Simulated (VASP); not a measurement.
# MoOs (P-6m2) in VASP: further runs, part 2 of 2

VASP 6.6.1.

### 5 Single point, PBEsol

This run uses another cell than the first one, of 14.37 Å³/atom, 0.952 times its volume.

File INCAR:

```
PREC     = Accurate       # precision mode
ENCUT    = 520            # plane-wave cutoff, eV
EDIFF    = 1E-7           # SCF threshold, eV
ISMEAR   = 1              # smearing method
SIGMA    = 0.15           # smearing width, eV
LREAL    = False          # projectors in reciprocal space
LASPH    = True           # aspherical terms in the spheres
NELM     = 60             # most SCF steps
ALGO     = Normal         # electronic algorithm
ISIF     = 2              # what is computed and relaxed
LWAVE    = False          # write WAVECAR
LCHARG   = False          # write CHGCAR
GGA      = PS             # functional
NBANDS   = 18             # bands
```

File KPOINTS:

```
regular mesh
0
Gamma
  14 14 8
```

File POSCAR:

```
MoOs
1.0
    2.7390925801      0.0000000000      0.0000000000
   -1.3695462900      2.3721237577      0.0000000000
    0.0000000000      0.0000000000      4.4231636425
Mo Os
1 1
Direct
    0.6666666667      0.3333333333      0.5000000000
    0.3333333333      0.6666666667      0.0000000000
```

Potentials or basis: VASP PAW PBE potentials, release 64 (Mo_sv, Os).

Launch:

```sh
$ cat potpaw_PBE.64/Mo_sv/POTCAR potpaw_PBE.64/Os/POTCAR > POTCAR
$ mpirun -np 1 vasp_std > vasp.out
```

OUTCAR:

```text
PREC = Accurate
   ENCUT = 520
   EDIFF = 1E-7
   ISMEAR = 1
   LREAL = False
   LASPH = True
   NELM = 60
   ISIF = 2
   GGA = PS

 ion  position               nearest neighbor table
   1  0.667  0.333  0.500-   2 2.72   2 2.72   2 2.72   2 2.72   2 2.72   2 2.72
   2  0.333  0.667  0.000-   1 2.72   1 2.72   1 2.72   1 2.72   1 2.72   1 2.72

  LATTYP: Found a hexagonal cell.
 ALAT       =     2.7390925801
 C/A-ratio  =     1.6148280911

  Lattice vectors:

 A1 = (   2.7390925801,   0.0000000000,   0.0000000000)
 A2 = (  -1.3695462900,   2.3721237577,   0.0000000000)
 A3 = (   0.0000000000,   0.0000000000,   4.4231636425)

Analysis of symmetry for initial positions (statically):
=====================================================================
 Subroutine PRICEL returns:
 Original cell was already a primitive cell.

 Routine SETGRP: Setting up the symmetry group for a
 hexagonal supercell.

 Subroutine GETGRP returns: Found 12 space group operations
 (whereof 12 operations were pure point group operations)
 out of a pool of 24 trial point group operations.

The static configuration has the point symmetry D_3h.

Analysis of symmetry for dynamics (positions and initial velocities):
=====================================================================
 Subroutine PRICEL returns:
 Original cell was already a primitive cell.

 Routine SETGRP: Setting up the symmetry group for a
 hexagonal supercell.

 Subroutine GETGRP returns: Found 12 space group operations
 (whereof 12 operations were pure point group operations)
 out of a pool of 24 trial point group operations.

The dynamic configuration has the point symmetry D_3h.

 Subroutine INISYM returns: Found 12 space group operations
 (whereof 12 operations are pure point group operations),
 and found     1 'primitive' translations

----------------------------------------------------------------------------------------

                                     Primitive cell

  volume of cell :      28.7394

  direct lattice vectors                    reciprocal lattice vectors
     2.739092580  0.000000000  0.000000000     0.365084411  0.210781583  0.000000000
    -1.369546290  2.372123758  0.000000000     0.000000000  0.421563165  0.000000000
     0.000000000  0.000000000  4.423163642     0.000000000  0.000000000  0.226082524

  length of vectors
     2.739092580  2.739092580  4.423163642     0.421563165  0.421563165  0.226082524

  position of ions in fractional coordinates (direct lattice)
     0.666666667  0.333333333  0.500000000
     0.333333333  0.666666667  0.000000000

  ion indices of the primitive-cell ions
   primitive index   ion index
                 1           1
                 2           2

----------------------------------------------------------------------------------------

 KPOINTS: regular mesh

Automatic generation of k-mesh.
 Grid dimensions read from file:
 generate k-points for:   14   14    8

 Generating k-lattice:

  Cartesian coordinates                     Fractional coordinates (reciprocal lattice)
     0.026077458  0.015055827  0.000000000     0.071428571 -0.000000000  0.000000000
     0.000000000  0.030111655  0.000000000     0.000000000  0.071428571  0.000000000
     0.000000000  0.000000000  0.028260315     0.000000000  0.000000000  0.125000000

  Length of vectors
     0.030111655  0.030111655  0.028260315

  Shift w.r.t. Gamma in fractional coordinates (k-lattice)
     0.000000000  0.000000000  0.000000000

 Subroutine IBZKPT returns following result:
 ===========================================

 Found    120 irreducible k-points:

 Following reciprocal coordinates:
            Coordinates               Weight
  0.000000  0.000000  0.000000      1.000000
  0.071429 -0.000000  0.000000      6.000000
  0.142857  0.000000  0.000000      6.000000
  0.214286  0.000000  0.000000      6.000000
  0.285714  0.000000  0.000000      6.000000
  0.357143 -0.000000  0.000000      6.000000
[... 16 lines left out ...]
  0.285714  0.285714  0.000000      6.000000
  0.357143  0.285714  0.000000      6.000000
 [... further k-points ...]
   k-points           NKPTS =    120   k-points in BZ     NKDIM =    120   number of bands    NBANDS=     18
   number of dos      NEDOS =    301   number of ions     NIONS =      2
   total plane-waves  NPLWV =  14400
   dimension x,y,z NGX =    20 NGY =   20 NGZ =   36
   dimension x,y,z NGXF=    40 NGYF=   40 NGZF=   72
   ions per type =               1   1
   NGX,Y,Z   is equivalent  to a cutoff of  12.14, 12.14, 13.53 a.u.
   NGXF,Y,Z  is equivalent  to a cutoff of  24.28, 24.28, 27.06 a.u.
 SYSTEM =  unknown system
   PREC   = accura    normal or accurate (medium, high low for compatibility)
   ISTART =      0    job   : 0-new  1-cont  2-samecut
   ICHARG =      2    charge: 1-file 2-atom 10-const
   ISPIN  =      1    spin polarized calculation?
   LNONCOLLINEAR =      F non collinear calculations
   LSORBIT =      F    spin-orbit coupling
   LASPH  =      T    aspherical Exc in radial PAW
   ENCUT  =  520.0 eV  38.22 Ry    6.18 a.u.   5.09  5.09  8.22*2*pi/ulx,y,z
   NELM   =     60;   NELMIN=  2; NELMDL= -5     # of ELM steps
   EDIFF  = 0.1E-06   stopping-criterion for ELM
   LREAL  =      F    real-space projection
   EDIFFG = 0.1E-05   stopping-criterion for IOM
   NSW    =      0    number of steps for IOM
   IBRION =     -1    ionic relax: 0-MD 1-quasi-New 2-CG
   NFREE  =      0    steps in history (QN), initial steepest desc. (CG)
   ISIF   =      2    stress and relaxation
   ISYM   =      2    0-nonsym 1-usesym 2-fastsym
   POTIM  = 0.5000    time-step for ionic-motion
   TEBEG  =    0.0;   TEEND  =   0.0 temperature during run
   PSTRESS=    0.0 pullay stress
   NELECT =      22.0000    total number of electrons
   NUPDOWN=      -1.0000    fix difference up-down
   EMIN   =  10.00;   EMAX   =-10.00  energy-range for DOS
   EFERMI =   0.00;   METHOD = LEGACY
   ISMEAR =     1;   SIGMA  =   0.15  broadening in eV -4-tet -1-fermi 0-gaus
   EFERMI_NEDOS =   21; number of points for ismear=-14 and -15
   IALGO  =     38    algorithm
   IMIX   =      4    mixing-type and parameters
     AMIX     =   0.40;   BMIX     =  1.00
     AMIX_MAG =   1.60;   BMIX_MAG =  1.00
  volume/ion in A,a.u.               =      14.37        96.97
  Fermi-wavevector in a.u.,A,eV,Ry     =   1.497580  2.830016 30.514411  2.242746
  Thomas-Fermi vector in A             =   2.609450
   LORBIT       =      0    0 simple, 1 ext, 2 COOP (PROOUT), +10 PAW based schemes
   GGA     = PS    functional components
   LHFCALC =     F    Hartree Fock is set to
   AEXX    =    0.0000 exact exchange contribution
   IVDW    =     0    specifies the selected vdW correction
   LEPSILON=     F    determine dielectric tensor
   LRPA    =     F    only Hartree local field effects (RPA)
 non-spin polarized calculation
 Methfessel and Paxton  Order N= 1 SIGMA  =   0.15
  energy-cutoff  :      520.00
  volume of cell :       28.74
 maximum number of plane-waves:       788
   NGX = 11   NGY = 11   NGZ = 17

 number of electron      21.9999997 magnetization

 Free energy of the ion-electron system (eV)
  ---------------------------------------------------
  ext. energy  EPLUGINS =         0.00000000
  ---------------------------------------------------
  free energy    TOTEN  =       -23.86737654 eV

  energy without entropy =      -23.86697982  energy(sigma->0) =      -23.86724430

 E-fermi :  10.9028     XC(G=0): -13.9957

 val. band max:       10.9005354197   @ k =   0.2857   0.0714   0.5000
 cond. band min:      10.9130077817   @ k =   0.5000  -0.0000   0.3750
 fundamental gap:      0.0124723620
 Fermi energy:        10.9028202443

 k-point     1 :       0.0000    0.0000    0.0000
  band No.  band energies     occupation
      1     -49.6648      2.00000
      2     -23.8680      2.00000
      3     -23.0316      2.00000
      4     -23.0316      2.00000
      5       1.8126      2.00000
      6       4.9808      2.00000
[... 10 lines left out ...]
     17      21.7175      0.00000
     18      24.8446      0.00000

 k-point     2 :       0.0714   -0.0000    0.0000
  band No.  band energies     occupation
      1     -49.6539      2.00000
      2     -23.8589      2.00000
      3     -23.1032      2.00000
      4     -23.0475      2.00000
      5       2.0225      2.00000
      6       5.1533      2.00000
[... 10 lines left out ...]
     17      21.7146      0.00000
     18      25.2844      0.00000
[... 442 lines left out ...]
 k-point    24 :       0.3571    0.2857    0.0000
  band No.  band energies     occupation
      1     -49.4156      2.00000
      2     -24.0825      2.00000
      3     -23.8758      2.00000
      4     -23.6580      2.00000
      5       5.6977      2.00000
      6       6.6532      2.00000
[... 10 lines left out ...]
     17      19.7290      0.00000
     18      25.3888      0.00000

 [... further k-points ...]
[... 5 lines left out ...]
  --------------------------------------------------------------------------------------
  -------------------------------------------------------------------------------------
  Total        1.0144099      1.0144099      1.0170343      0.0000000      0.0000000      0.0000000
  in kB       56.5518741     56.5518741     56.6981806      0.0000000      0.0000000      0.0000000
  external PRESSURE =      56.6006429 kB  Pullay stress =       0.0000000 kB

 VOLUME and BASIS-vectors are now :
 -----------------------------------------------------------------------------
  energy-cutoff  :      520.00
  volume of cell :       28.74
      direct lattice vectors                 reciprocal lattice vectors
     2.739092580  0.000000000  0.000000000     0.365084411  0.210781583  0.000000000
    -1.369546290  2.372123758  0.000000000     0.000000000  0.421563165  0.000000000
     0.000000000  0.000000000  4.423163642     0.000000000  0.000000000  0.226082524

 POSITION                                       TOTAL-FORCE (eV/Angst)
 -----------------------------------------------------------------------------------
      1.36955      0.79071      2.21158        -0.000000      0.000000      0.000000
     -0.00000      1.58142      0.00000         0.000000      0.000000      0.000000
 -----------------------------------------------------------------------------------
    total drift:                               -0.000000      0.000000      0.000000

  FREE ENERGIE OF THE ION-ELECTRON SYSTEM (eV)
  ---------------------------------------------------
  free  energy   TOTEN  =       -23.8673765429 eV

  energy  without entropy=      -23.8669798213  energy(sigma->0) =      -23.86724430
```

It took 24 s on 1 thread of Intel Xeon 6975P-C (Granite Rapids), shared host; peak memory 0.19 GiB.

What came out:

| Property | Result |
| --- | --- |
| Free energy | -23.8674 eV |
| Pressure | 5.7 GPa |
| Band gap on the k mesh | none (metal or under the smearing width) |

Caveat: the PAW data sets were made with another functional, which shifts forces and pressure a little. The run has no spin-orbit coupling, so splittings on Os are missing.

### 6 Single point, PBEsol

This run uses another cell than the first one, of 14.66 Å³/atom, 0.971 times its volume.

File INCAR:

```
SYSTEM = MoOs
PREC = Accurate
ENCUT = 520
EDIFF = 1E-7
ISMEAR = 1
SIGMA = 0.15
LREAL = .False.
LASPH = .True.
NELM = 80
ALGO = Normal
ISIF = 2
LWAVE = .False.
LCHARG = .False.
GGA = PS
NBANDS = 18
```

File KPOINTS:

```
Automatic mesh
0
Gamma
  14 14 8
  0 0 0
```

File POSCAR:

```
MoOs
1.0
    2.7580291914      0.0000000000      0.0000000000
   -1.3790145957      2.3885233442      0.0000000000
    0.0000000000      0.0000000000      4.4510495165
Mo Os
1 1
Direct
    0.6666666667      0.3333333333      0.5000000000
    0.3333333333      0.6666666667      0.0000000000
```

Potentials or basis: VASP PAW PBE potentials, release 64 (Mo_sv, Os).

Launch:

```sh
$ cat potpaw_PBE.64/Mo_sv/POTCAR potpaw_PBE.64/Os/POTCAR > POTCAR
$ mpirun -np 1 vasp_std > vasp.out
```

OUTCAR:

```text
SYSTEM = MoOs
   PREC = Accurate
   ENCUT = 520
   EDIFF = 1E-7
   ISMEAR = 1
   LREAL = .False.
   LASPH = .True.
   NELM = 80
   ISIF = 2
   GGA = PS

 ion  position               nearest neighbor table
   1  0.667  0.333  0.500-   2 2.74   2 2.74   2 2.74   2 2.74   2 2.74   2 2.74
   2  0.333  0.667  0.000-   1 2.74   1 2.74   1 2.74   1 2.74   1 2.74   1 2.74

  LATTYP: Found a hexagonal cell.
 ALAT       =     2.7580291914
 C/A-ratio  =     1.6138514887

  Lattice vectors:

 A1 = (   2.7580291914,   0.0000000000,   0.0000000000)
 A2 = (  -1.3790145957,   2.3885233442,   0.0000000000)
 A3 = (   0.0000000000,   0.0000000000,   4.4510495165)

Analysis of symmetry for initial positions (statically):
=====================================================================
 Subroutine PRICEL returns:
 Original cell was already a primitive cell.

 Routine SETGRP: Setting up the symmetry group for a
 hexagonal supercell.

 Subroutine GETGRP returns: Found 12 space group operations
 (whereof 12 operations were pure point group operations)
 out of a pool of 24 trial point group operations.

The static configuration has the point symmetry D_3h.

Analysis of symmetry for dynamics (positions and initial velocities):
=====================================================================
 Subroutine PRICEL returns:
 Original cell was already a primitive cell.

 Routine SETGRP: Setting up the symmetry group for a
 hexagonal supercell.

 Subroutine GETGRP returns: Found 12 space group operations
 (whereof 12 operations were pure point group operations)
 out of a pool of 24 trial point group operations.

The dynamic configuration has the point symmetry D_3h.

 Subroutine INISYM returns: Found 12 space group operations
 (whereof 12 operations are pure point group operations),
 and found     1 'primitive' translations

----------------------------------------------------------------------------------------

                                     Primitive cell

  volume of cell :      29.3218
[... 104 lines left out ...]
   ISMEAR =     1;   SIGMA  =   0.15  broadening in eV -4-tet -1-fermi 0-gaus
   EFERMI_NEDOS =   21; number of points for ismear=-14 and -15
   IALGO  =     38    algorithm
   IMIX   =      4    mixing-type and parameters
     AMIX     =   0.40;   BMIX     =  1.00
     AMIX_MAG =   1.60;   BMIX_MAG =  1.00
  volume/ion in A,a.u.               =      14.66        98.94
  Fermi-wavevector in a.u.,A,eV,Ry     =   1.487598  2.811152 30.108966  2.212947
  Thomas-Fermi vector in A             =   2.600738
   LORBIT       =      0    0 simple, 1 ext, 2 COOP (PROOUT), +10 PAW based schemes
   GGA     = PS    functional components
   LHFCALC =     F    Hartree Fock is set to
   AEXX    =    0.0000 exact exchange contribution
   IVDW    =     0    specifies the selected vdW correction
   LEPSILON=     F    determine dielectric tensor
   LRPA    =     F    only Hartree local field effects (RPA)
 non-spin polarized calculation
 Methfessel and Paxton  Order N= 1 SIGMA  =   0.15
  energy-cutoff  :      520.00
  volume of cell :       29.32
 maximum number of plane-waves:       808
 NGX is ok and might be reduce to    24
   NGX = 11   NGY = 11   NGZ = 17

 number of electron      21.9999999 magnetization

 Free energy of the ion-electron system (eV)
  ---------------------------------------------------
  ext. energy  EPLUGINS =         0.00000000
  ---------------------------------------------------
  free energy    TOTEN  =       -23.87507128 eV

  energy without entropy =      -23.87475938  energy(sigma->0) =      -23.87496732

 E-fermi :  10.5935     XC(G=0): -13.8808

 val. band max:       10.5917159680   @ k =   0.3571   0.2857   0.2500
 cond. band min:      10.5972632155   @ k =   0.5000  -0.0000   0.3750
 fundamental gap:      0.0055472475
 Fermi energy:        10.5934880396

 k-point     1 :       0.0000    0.0000    0.0000
  band No.  band energies     occupation
      1     -49.9872      2.00000
      2     -24.1808      2.00000
      3     -23.3918      2.00000
      4     -23.3918      2.00000
      5       1.6372      2.00000
      6       4.7946      2.00000
[... 481 lines left out ...]
      5       5.5447      2.00000
      6       6.4424      2.00000
[... 10 lines left out ...]
     17      19.2408      0.00000
     18      24.7917      0.00000

 [... further k-points ...]
[... 5 lines left out ...]
  --------------------------------------------------------------------------------------
  -------------------------------------------------------------------------------------
  Total       -0.2726651     -0.2726651     -0.2812194     -0.0000000      0.0000000      0.0000000
  in kB      -14.8987360    -14.8987360    -15.3661516     -0.0000000      0.0000000      0.0000000
  external PRESSURE =     -15.0545412 kB  Pullay stress =       0.0000000 kB

 VOLUME and BASIS-vectors are now :
 -----------------------------------------------------------------------------
  energy-cutoff  :      520.00
  volume of cell :       29.32
      direct lattice vectors                 reciprocal lattice vectors
     2.758029191  0.000000000  0.000000000     0.362577743  0.209334358  0.000000000
    -1.379014596  2.388523344  0.000000000     0.000000000  0.418668715  0.000000000
     0.000000000  0.000000000  4.451049517     0.000000000  0.000000000  0.224666114

 POSITION                                       TOTAL-FORCE (eV/Angst)
 -----------------------------------------------------------------------------------
      1.37901      0.79617      2.22552         0.000000      0.000000      0.000000
     -0.00000      1.59235      0.00000        -0.000000      0.000000      0.000000
 -----------------------------------------------------------------------------------
    total drift:                               -0.000000      0.000000      0.000000

  FREE ENERGIE OF THE ION-ELECTRON SYSTEM (eV)
  ---------------------------------------------------
  free  energy   TOTEN  =       -23.8750712818 eV

  energy  without entropy=      -23.8747593830  energy(sigma->0) =      -23.87496732
```

Run time: 24 s. Hardware: 1 thread of Intel Xeon 6975P-C (Granite Rapids), shared host; peak memory 0.2 GiB.

What came out:

```yaml
Free_energy: -23.8751 eV
Pressure: -1.5 GPa
Band_gap_on_the_k_mesh: none (metal or under the smearing width)
```

Caveat: the PAW data sets were made with another functional, which shifts forces and pressure a little.

### 7 Summary

```csv
task,cell,cutoff (eV),target pressure,gap on the mesh (eV),pressure (GPa)
relaxation of cell and atoms,relaxed to 10 GPa,600,10 GPa,none,10.0
single point,"P-6m2, 14.18 Å³/atom",520,-,none,10.8
single point,"P-6m2, 14.49 Å³/atom",520,-,none,2.6
single point,"P-6m2, 14.37 Å³/atom",520,-,none,5.7
single point,"P-6m2, 14.66 Å³/atom",520,-,none,-1.5
```

Alike in all rows: level PBEsol; potentials or basis VASP PAW PBE potentials, release 64 (Mo_sv, Os); no spin polarisation; k mesh 14 × 14 × 8; smearing methfessel-paxton 0.15 eV.

Every run on the cell as given and a fine mesh finds a metal.

Caveats: the PAW data sets were made with another functional, which shifts forces and pressure a little; the cell is relaxed towards a set pressure, so the enthalpy falls and the energy may rise (some runs).

Absolute energies hang on the potentials; compare differences alone.
